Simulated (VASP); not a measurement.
# In2Ag (I4/mcm) in VASP: further runs

Runs on In2Ag. Level: PBEsol. Tasks: single point.

Program: VASP 6.6.1. These are calculated values, not measurements. Logs are shortened: lines on timing, memory, paths and dates and some standing lists are left out, and cuts for length are marked.

**1. The cell of the first run**

It takes space group I4/mcm (No. 140, tetragonal). The conventional cell has a = 6.825 Å, b = 6.825 Å, c = 5.700 Å, α = 90.00°, β = 90.00°, γ = 90.00°. Within 3.9 Å of In (site symmetry m2m) lie 4 Ag at 2.95 Å and 11 In at 3.00 to 3.65 Å. Ag (site symmetry 422) has 2 Ag at 2.85 Å and 8 In at 2.95 Å within 3.8 Å.

**2. Single point, PBEsol**

File INCAR:

```
  ALGO = Fast
  EDIFF = 1E-6
  ENCUT = 520
  GGA = PS
  ISIF = 2
  ISMEAR = 0
  LASPH = T
  LCHARG = F
  LREAL = F
  LWAVE = F
  NBANDS = 46
  NELM = 100
  PREC = Accurate
  SIGMA = 0.1
```

File KPOINTS:

```
k-points
0
Gamma
  8 8 8
```

File POSCAR:

```
In2Ag
1.0
   -3.4125351175      3.4125351175      2.8498481416
    3.4125351175     -3.4125351175      2.8498481416
    3.4125351175      3.4125351175     -2.8498481416
In Ag
4 2
Direct
    0.1554307987      0.6554307987      0.8108615975
    0.6554307987      0.8445692013      0.5000000000
    0.8445692013      0.3445692013      0.1891384025
    0.3445692013      0.1554307987      0.5000000000
    0.7500000000      0.7500000000      0.0000000000
    0.2500000000      0.2500000000      0.0000000000
```

Potentials or basis: VASP PAW PBE potentials, release 64 (In_d, Ag).

Command:

```console
$ cat potpaw_PBE.64/In_d/POTCAR potpaw_PBE.64/Ag/POTCAR > POTCAR
$ mpirun -np 1 vasp_std > vasp.out
```

OUTCAR:

```text
EDIFF = 1E-6
   ENCUT = 520
   GGA = PS
   ISIF = 2
   ISMEAR = 0
   LASPH = T
   LREAL = F
   NELM = 100
   PREC = Accurate

 ion  position               nearest neighbor table
   1  0.155  0.655  0.811-   5 2.95   6 2.95   5 2.95   6 2.95   3 3.00   3 3.38   3 3.38   2 3.55
                             4 3.55   4 3.55   2 3.55   2 3.65   4 3.65   4 3.65   2 3.65
   2  0.655  0.845  0.500-   6 2.95   5 2.95   5 2.95   6 2.95   4 3.00   4 3.38   4 3.38   1 3.55
                             3 3.55   1 3.55   3 3.55   1 3.65   3 3.65   3 3.65   1 3.65
   3  0.845  0.345  0.189-   5 2.95   6 2.95   5 2.95   6 2.95   1 3.00   1 3.38   1 3.38   4 3.55
                             2 3.55   2 3.55   4 3.55   4 3.65   2 3.65   4 3.65   2 3.65
   4  0.345  0.155  0.500-   5 2.95   6 2.95   6 2.95   5 2.95   2 3.00   2 3.38   2 3.38   1 3.55
                             3 3.55   1 3.55   3 3.55   1 3.65   3 3.65   1 3.65   3 3.65
   5  0.750  0.750  0.000-   6 2.85   6 2.85   1 2.95   3 2.95   1 2.95   3 2.95   2 2.95   4 2.95
                             4 2.95   2 2.95
   6  0.250  0.250  0.000-   5 2.85   5 2.85   1 2.95   3 2.95   1 2.95   3 2.95   4 2.95   4 2.95
                             2 2.95   2 2.95

  LATTYP: Found a body centered tetragonal cell.
 ALAT       =     6.8250702350
 C/A-ratio  =     0.8351117405

  Lattice vectors:

 A1 = (  -3.4125351175,   3.4125351175,   2.8498481416)
 A2 = (   3.4125351175,  -3.4125351175,   2.8498481416)
 A3 = (   3.4125351175,   3.4125351175,  -2.8498481416)

Analysis of symmetry for initial positions (statically):
=====================================================================
 Subroutine PRICEL returns:
 Original cell was already a primitive cell.

 Routine SETGRP: Setting up the symmetry group for a
 body centered tetragonal supercell.

 Subroutine GETGRP returns: Found 16 space group operations
 (whereof  8 operations were pure point group operations)
 out of a pool of 16 trial point group operations.

The static configuration has the point symmetry C_4h.
 The point group associated with its full space group is D_4h.

Analysis of symmetry for dynamics (positions and initial velocities):
=====================================================================
 Subroutine PRICEL returns:
 Original cell was already a primitive cell.

 Routine SETGRP: Setting up the symmetry group for a
 body centered tetragonal supercell.

 Subroutine GETGRP returns: Found 16 space group operations
 (whereof  8 operations were pure point group operations)
 out of a pool of 16 trial point group operations.

The dynamic configuration has the point symmetry C_4h.
 The point group associated with its full space group is D_4h.

 Subroutine INISYM returns: Found 16 space group operations
 (whereof  8 operations are pure point group operations),
[... 108 lines left out ...]
   IBRION =     -1    ionic relax: 0-MD 1-quasi-New 2-CG
   NFREE  =      0    steps in history (QN), initial steepest desc. (CG)
   ISIF   =      2    stress and relaxation
   ISYM   =      2    0-nonsym 1-usesym 2-fastsym
   POTIM  = 0.5000    time-step for ionic-motion
   TEBEG  =    0.0;   TEEND  =   0.0 temperature during run
   PSTRESS=    0.0 pullay stress
   NELECT =      74.0000    total number of electrons
   NUPDOWN=      -1.0000    fix difference up-down
   EMIN   =  10.00;   EMAX   =-10.00  energy-range for DOS
   EFERMI =   0.00;   METHOD = LEGACY
   ISMEAR =     0;   SIGMA  =   0.10  broadening in eV -4-tet -1-fermi 0-gaus
   EFERMI_NEDOS =   21; number of points for ismear=-14 and -15
   IALGO  =     68    algorithm
   IMIX   =      4    mixing-type and parameters
     AMIX     =   0.40;   BMIX     =  1.00
     AMIX_MAG =   1.60;   BMIX_MAG =  1.00
  volume/ion in A,a.u.               =      22.13       149.31
  Fermi-wavevector in a.u.,A,eV,Ry     =   1.347328  2.546081 24.698566  1.815293
  Thomas-Fermi vector in A             =   2.475088
   LORBIT       =      0    0 simple, 1 ext, 2 COOP (PROOUT), +10 PAW based schemes
   GGA     = PS    functional components
   LHFCALC =     F    Hartree Fock is set to
   AEXX    =    0.0000 exact exchange contribution
   IVDW    =     0    specifies the selected vdW correction
   LEPSILON=     F    determine dielectric tensor
   LRPA    =     F    only Hartree local field effects (RPA)
 non-spin polarized calculation
 RMM-DIIS sequential band-by-band and
 Gauss-broadening in eV      SIGMA  =   0.10
  energy-cutoff  :      520.00
  volume of cell :      132.75
 maximum number of plane-waves:      3619
 NGX is ok and might be reduce to    42
   NGX = 21   NGY = 21   NGZ = 21

 number of electron      73.9999954 magnetization

 Free energy of the ion-electron system (eV)
  ---------------------------------------------------
  ext. energy  EPLUGINS =         0.00000000
  ---------------------------------------------------
  free energy    TOTEN  =       -18.85601075 eV

  energy without entropy =      -18.84082500  energy(sigma->0) =      -18.84841787

 E-fermi :   8.1309     XC(G=0): -11.1265

 val. band max:        8.1303156592   @ k =  -0.1250  -0.2500   0.1250
 cond. band min:       8.1458455368   @ k =  -0.1250  -0.2500   0.1250
 fundamental gap:      0.0155298777
 Fermi energy:         8.1308792776

 k-point     1 :       0.0000    0.0000    0.0000
  band No.  band energies     occupation
      1      -6.4646      2.00000
      2      -6.4545      2.00000
      3      -6.4253      2.00000
      4      -6.4140      2.00000
      5      -6.4140      2.00000
      6      -6.3866      2.00000
[... 1165 lines left out ...]
     45      13.2829      0.00000
     46      13.2829      0.00000

 [... further k-points ...]
[... 5 lines left out ...]
  --------------------------------------------------------------------------------------
  -------------------------------------------------------------------------------------
  Total       -0.8828517     -0.8828517     -0.8905568      0.0000000     -0.0000000      0.0000000
  in kB      -10.6552192    -10.6552192    -10.7482127      0.0000000     -0.0000000      0.0000000
  external PRESSURE =     -10.6862171 kB  Pullay stress =       0.0000000 kB

 VOLUME and BASIS-vectors are now :
 -----------------------------------------------------------------------------
  energy-cutoff  :      520.00
  volume of cell :      132.75
      direct lattice vectors                 reciprocal lattice vectors
    -3.412535118  3.412535118  2.849848142     0.000000000  0.146518639  0.175447945
     3.412535118 -3.412535118  2.849848142     0.146518639  0.000000000  0.175447945
     3.412535118  3.412535118 -2.849848142     0.146518639  0.146518639  0.000000000

 POSITION                                       TOTAL-FORCE (eV/Angst)
 -----------------------------------------------------------------------------------
      4.47336      1.06083     -0.00000         0.002398      0.002398     -0.000000
      2.35171      1.06083      2.84985        -0.002398      0.002398      0.000000
     -1.06083      2.35171      2.84985        -0.002398     -0.002398      0.000000
      1.06083      2.35171      0.00000         0.002398     -0.002398      0.000000
      0.00000      0.00000      4.27477        -0.000000     -0.000000      0.000000
      0.00000      0.00000      1.42492        -0.000000      0.000000      0.000000
 -----------------------------------------------------------------------------------
    total drift:                               -0.000000     -0.000000      0.000000

  FREE ENERGIE OF THE ION-ELECTRON SYSTEM (eV)
  ---------------------------------------------------
  free  energy   TOTEN  =       -18.8560107462 eV

  energy  without entropy=      -18.8408249989  energy(sigma->0) =      -18.84841787
```

It took 4.9 min on 1 thread of Intel Xeon 6975P-C (Granite Rapids), shared host; peak memory 0.45 GiB.

Results:

- Free energy: -18.8560 eV
- Pressure: -1.1 GPa
- Largest force: 0.003 eV/Å
- Band gap on the k mesh: zero (bands 37 and 38 overlap by 2.84 eV)

Forces on the atoms (eV/Å):
```
In   0.002  0.002  0.000
In  -0.002  0.002  0.000
In  -0.002 -0.002  0.000
In   0.002 -0.002  0.000
Ag   0.000  0.000  0.000
Ag   0.000  0.000  0.000
```

Caveat: the PAW data sets were made with another functional, which shifts forces and pressure a little; spin-orbit coupling is left out, which moves the levels of the heavy elements.

**3. Single point, PBEsol**

This run uses another cell than the first one, of 14.24 Å³/atom.

File INCAR:

```
SYSTEM = In2Ag
ALGO = Fast
EDIFF = 1E-6
ENCUT = 520
GGA = PS
ISIF = 2
ISMEAR = 0
LASPH = .TRUE.
LCHARG = .FALSE.
LREAL = .FALSE.
LWAVE = .FALSE.
NBANDS = 46
NELM = 100
PREC = Accurate
SIGMA = 0.1
```

File KPOINTS:

```
k-points
0
G
  10 10 10
  0 0 0
```

File POSCAR:

```
In2Ag
1.0
   -2.9639089531      2.9639089531      2.4318992732
    2.9639089531     -2.9639089531      2.4318992732
    2.9639089531      2.9639089531     -2.4318992732
In Ag
4 2
Direct
    0.1522432937      0.6522432937      0.8044865874
    0.6522432937      0.8477567063      0.5000000000
    0.8477567063      0.3477567063      0.1955134126
    0.3477567063      0.1522432937      0.5000000000
    0.7500000000      0.7500000000      0.0000000000
    0.2500000000      0.2500000000      0.0000000000
```

Potentials or basis: VASP PAW PBE potentials, release 64 (In_d, Ag).

Command:

```console
$ cat potpaw_PBE.64/In_d/POTCAR potpaw_PBE.64/Ag/POTCAR > POTCAR
$ mpirun -np 1 vasp_std > vasp.out
```

OUTCAR:

```text
SYSTEM = In2Ag
   EDIFF = 1E-6
   ENCUT = 520
   GGA = PS
   ISIF = 2
   ISMEAR = 0
   LASPH = .TRUE.
   LREAL = .FALSE.
   NELM = 100
   PREC = Accurate

 ion  position               nearest neighbor table
   1  0.152  0.652  0.804-   3 2.55   6 2.56   5 2.56   6 2.56   5 2.56   3 2.93   3 2.93   4 3.03
                             2 3.03   2 3.03   4 3.03   4 3.18   2 3.18   2 3.18   4 3.18
   2  0.652  0.848  0.500-   4 2.55   6 2.56   5 2.56   5 2.56   6 2.56   4 2.93   4 2.93   3 3.03
                             1 3.03   1 3.03   3 3.03   1 3.18   3 3.18   1 3.18   3 3.18
   3  0.848  0.348  0.196-   1 2.55   5 2.56   6 2.56   5 2.56   6 2.56   1 2.93   1 2.93   2 3.03
                             4 3.03   4 3.03   2 3.03   4 3.18   2 3.18   4 3.18   2 3.18
   4  0.348  0.152  0.500-   2 2.55   5 2.56   6 2.56   6 2.56   5 2.56   2 2.93   2 2.93   3 3.03
                             1 3.03   1 3.03   3 3.03   1 3.18   3 3.18   3 3.18   1 3.18
   5  0.750  0.750  0.000-   6 2.43   6 2.43   4 2.56   2 2.56   4 2.56   2 2.56   1 2.56   3 2.56
                             3 2.56   1 2.56
   6  0.250  0.250  0.000-   5 2.43   5 2.43   2 2.56   4 2.56   2 2.56   4 2.56   3 2.56   1 2.56
                             1 2.56   3 2.56

  LATTYP: Found a body centered tetragonal cell.
 ALAT       =     5.9278179062
 C/A-ratio  =     0.8205040410

  Lattice vectors:

 A1 = (  -2.9639089531,   2.9639089531,   2.4318992732)
 A2 = (   2.9639089531,  -2.9639089531,   2.4318992732)
 A3 = (   2.9639089531,   2.9639089531,  -2.4318992732)

Analysis of symmetry for initial positions (statically):
=====================================================================
 Subroutine PRICEL returns:
 Original cell was already a primitive cell.

 Routine SETGRP: Setting up the symmetry group for a
 body centered tetragonal supercell.

 Subroutine GETGRP returns: Found 16 space group operations
 (whereof  8 operations were pure point group operations)
 out of a pool of 16 trial point group operations.

The static configuration has the point symmetry C_4h.
 The point group associated with its full space group is D_4h.

[... 139 lines left out ...]
   IMIX   =      4    mixing-type and parameters
     AMIX     =   0.40;   BMIX     =  1.00
     AMIX_MAG =   1.60;   BMIX_MAG =  1.00
  volume/ion in A,a.u.               =      14.24        96.11
  Fermi-wavevector in a.u.,A,eV,Ry     =   1.560416  2.948758 33.128786  2.434897
  Thomas-Fermi vector in A             =   2.663631
   LORBIT       =      0    0 simple, 1 ext, 2 COOP (PROOUT), +10 PAW based schemes
   GGA     = PS    functional components
   LHFCALC =     F    Hartree Fock is set to
   AEXX    =    0.0000 exact exchange contribution
   IVDW    =     0    specifies the selected vdW correction
   LEPSILON=     F    determine dielectric tensor
   LRPA    =     F    only Hartree local field effects (RPA)
 non-spin polarized calculation
 RMM-DIIS sequential band-by-band and
 Gauss-broadening in eV      SIGMA  =   0.10
  energy-cutoff  :      520.00
  volume of cell :       85.45
 maximum number of plane-waves:      2319
   NGX = 17   NGY = 17   NGZ = 17

 number of electron      73.9999995 magnetization

 Free energy of the ion-electron system (eV)
  ---------------------------------------------------
  ext. energy  EPLUGINS =         0.00000000
  ---------------------------------------------------
  free energy    TOTEN  =       -10.77604034 eV

  energy without entropy =      -10.77063171  energy(sigma->0) =      -10.77333602

 E-fermi :  15.4150     XC(G=0): -13.5987

 val. band max:       15.3732303392   @ k =   0.5000   0.2000   0.1000
 cond. band min:      15.4197871966   @ k =  -0.2000  -0.2000   0.2000
 fundamental gap:      0.0465568574
 Fermi energy:        15.4149812639

 k-point     1 :       0.0000    0.0000    0.0000
  band No.  band energies     occupation
      1      -0.8460      2.00000
      2      -0.7184      2.00000
      3      -0.6734      2.00000
      4      -0.6734      2.00000
      5      -0.5645      2.00000
      6      -0.5555      2.00000
[... 1165 lines left out ...]
     45      23.6960      0.00000
     46      23.7761      0.00000

 [... further k-points ...]
[... 5 lines left out ...]
  --------------------------------------------------------------------------------------
  -------------------------------------------------------------------------------------
  Total       48.0499771     48.0499771     47.9180089      0.0000000      0.0000000      0.0000000
  in kB      900.8831748    900.8831748    898.4089193      0.0000000      0.0000000      0.0000000
  external PRESSURE =     900.0584230 kB  Pullay stress =       0.0000000 kB

 VOLUME and BASIS-vectors are now :
 -----------------------------------------------------------------------------
  energy-cutoff  :      520.00
  volume of cell :       85.45
      direct lattice vectors                 reciprocal lattice vectors
    -2.963908953  2.963908953  2.431899273     0.000000000  0.168696140  0.205600621
     2.963908953 -2.963908953  2.431899273     0.168696140  0.000000000  0.205600621
     2.963908953  2.963908953 -2.431899273     0.168696140  0.168696140  0.000000000

 POSITION                                       TOTAL-FORCE (eV/Angst)
 -----------------------------------------------------------------------------------
      3.86638      0.90247      0.00000         0.002353      0.002353      0.000000
      2.06144      0.90247      2.43190        -0.002353      0.002353      0.000000
     -0.90247      2.06144      2.43190        -0.002353     -0.002353     -0.000000
      0.90247      2.06144      0.00000         0.002353     -0.002353     -0.000000
      0.00000      0.00000      3.64785         0.000000     -0.000000     -0.000000
      0.00000      0.00000      1.21595        -0.000000     -0.000000     -0.000000
 -----------------------------------------------------------------------------------
    total drift:                                0.000000     -0.000000      0.000000

  FREE ENERGIE OF THE ION-ELECTRON SYSTEM (eV)
  ---------------------------------------------------
  free  energy   TOTEN  =       -10.7760403359 eV

  energy  without entropy=      -10.7706317105  energy(sigma->0) =      -10.77333602
```

OSZICAR:

```text
N       E                     dE             d eps       ncg     rms          rms(c)
DAV:   1     0.866104806623E+03    0.86610E+03   -0.34535E+04  9492   0.256E+03
DAV:   2     0.103900931417E+03   -0.76220E+03   -0.73790E+03  9384   0.615E+02
DAV:   3    -0.835761322705E+01   -0.11226E+03   -0.10992E+03  9878   0.235E+02
DAV:   4    -0.131765290532E+02   -0.48189E+01   -0.47982E+01 11148   0.563E+01
[... 12 lines left out ...]
RMM:  17    -0.107760461158E+02   -0.92513E-06   -0.15133E-05 12216   0.229E-02    0.722E-02
RMM:  18    -0.107760480573E+02   -0.19415E-05   -0.31244E-06  6665   0.140E-02    0.769E-02
RMM:  19    -0.107760426119E+02    0.54454E-05   -0.93874E-06 11283   0.225E-02    0.258E-02
RMM:  20    -0.107760404214E+02    0.21905E-05   -0.10806E-05 10898   0.250E-02    0.257E-02
RMM:  21    -0.107760403359E+02    0.85507E-07   -0.16820E-06  5515   0.890E-03
   1 F= -.10776040E+02 E0= -.10773336E+02  d E =-.540863E-02
```

Wall time 4.4 min (1 thread of Intel Xeon 6975P-C (Granite Rapids), shared host); peak memory 0.43 GiB.

Results:

- Free energy: -10.7760 eV
- Pressure: 90.0 GPa
- Largest force: 0.003 eV/Å
- Band gap on the k mesh: zero (bands 37 and 38 overlap by 4.69 eV)

Forces on the atoms (eV/Å):
```
In   0.002  0.002  0.000
In  -0.002  0.002  0.000
In  -0.002 -0.002  0.000
In   0.002 -0.002  0.000
Ag   0.000  0.000  0.000
Ag   0.000  0.000  0.000
```

Caveat: the cell stands under pressure; the PAW data sets were made with another functional, which shifts forces and pressure a little; spin-orbit coupling is left out, which moves the levels of the heavy elements.

**4. Single point, PBEsol**

This run uses another cell than the first one, of 15.89 Å³/atom.

File INCAR:

```
PREC = Accurate
ENCUT = 520
EDIFF = 1E-6
ISMEAR = 0
SIGMA = 0.1
LREAL = False
LASPH = True
NELM = 100
ALGO = Fast
ISIF = 2
LWAVE = False
LCHARG = False
GGA = PS
NBANDS = 46
```

File KPOINTS:

```
regular mesh
0
Gamma
  10 10 10
```

File POSCAR:

```
In2Ag
1.0
   -3.0765744603      3.0765744603      2.5174855523
    3.0765744603     -3.0765744603      2.5174855523
    3.0765744603      3.0765744603     -2.5174855523
In Ag
4 2
Direct
    0.1528357589      0.6528357589      0.8056715179
    0.6528357589      0.8471642411      0.5000000000
    0.8471642411      0.3471642411      0.1943284821
    0.3471642411      0.1528357589      0.5000000000
    0.7500000000      0.7500000000      0.0000000000
    0.2500000000      0.2500000000      0.0000000000
```

Command:

```console
$ cat potpaw_PBE.64/In_d/POTCAR potpaw_PBE.64/Ag/POTCAR > POTCAR
$ mpirun -np 1 vasp_std > vasp.out
```

It took 5.4 min on 1 thread of Intel Xeon 6975P-C (Granite Rapids), shared host; peak memory 0.5 GiB.

The run converged. Its results:

| Property | Result |
| --- | --- |
| Free energy | -14.9797 eV |
| Pressure | 49.8 GPa |
| Largest force | 0.005 eV/Å |
| Band gap on the k mesh | zero (bands 37 and 38 overlap by 4.38 eV) |

Forces on the atoms (eV/Å):
```
In   0.003  0.003  0.000
In  -0.003  0.003  0.000
In  -0.003 -0.003  0.000
In   0.003 -0.003  0.000
Ag   0.000  0.000  0.000
Ag   0.000  0.000  0.000
```

Stress tensor (GPa, compression positive):
```
49.90  0.00  0.00
 0.00 49.90  0.00
 0.00  0.00 49.68
```

Levels at points of the mesh, in eV from the Fermi level:
```tsv
k point	band 34	band 35	band 36	band 37	band 38	band 39	band 40	band 41
(0.00, 0.00, 0.00)	-1.95	-1.90	-1.65	-1.26	-1.26	-0.58	0.50	1.21
(0.50, 0.00, 0.00)	-3.93	-3.32	-3.32	0.49	0.49	4.19	4.19	4.70
(0.50, 0.50, 0.00)	-3.45	-2.02	-1.68	-1.67	-0.19	1.21	2.31	5.08
(0.50, 0.50, 0.50)	-5.35	-5.03	-2.52	2.70	2.92	3.75	3.75	4.52
```

Caveat: the cell stands under pressure; the PAW data sets were made with another functional, which shifts forces and pressure a little; spin-orbit coupling is left out, which moves the levels of the heavy elements.

**5. Overview**

| cell | k mesh | gap on the mesh (eV) | pressure (GPa) |
| --- | --- | --- | --- |
| a = 5.605 Å, angles 105.0, 105.0, 118.9°, 6 atoms, atomic positions A | 8 × 8 × 8 | none | -1.1 |
| a = 4.846 Å, angles 104.6, 104.6, 119.8°, 6 atoms, atomic positions B | 10 × 10 × 10 | none | 90.0 |
| a = 5.027 Å, angles 104.5, 104.5, 119.9°, 6 atoms, atomic positions C | 10 × 10 × 10 | none | 49.8 |

Alike in all rows: task single point; level PBEsol; potentials or basis VASP PAW PBE potentials, release 64 (In_d, Ag); no spin polarisation; cutoff (eV) 520; smearing gaussian 0.1 eV.

Caveats: the PAW data sets were made with another functional, which shifts forces and pressure a little; spin-orbit coupling is left out, which moves the levels of the heavy elements; the cell stands under pressure (at least some runs).

Total energies depend on the potentials used, so only differences within one code and one set of settings carry meaning.

The gap in the log of VASP goes by the Fermi energy; the results here count the filled bands.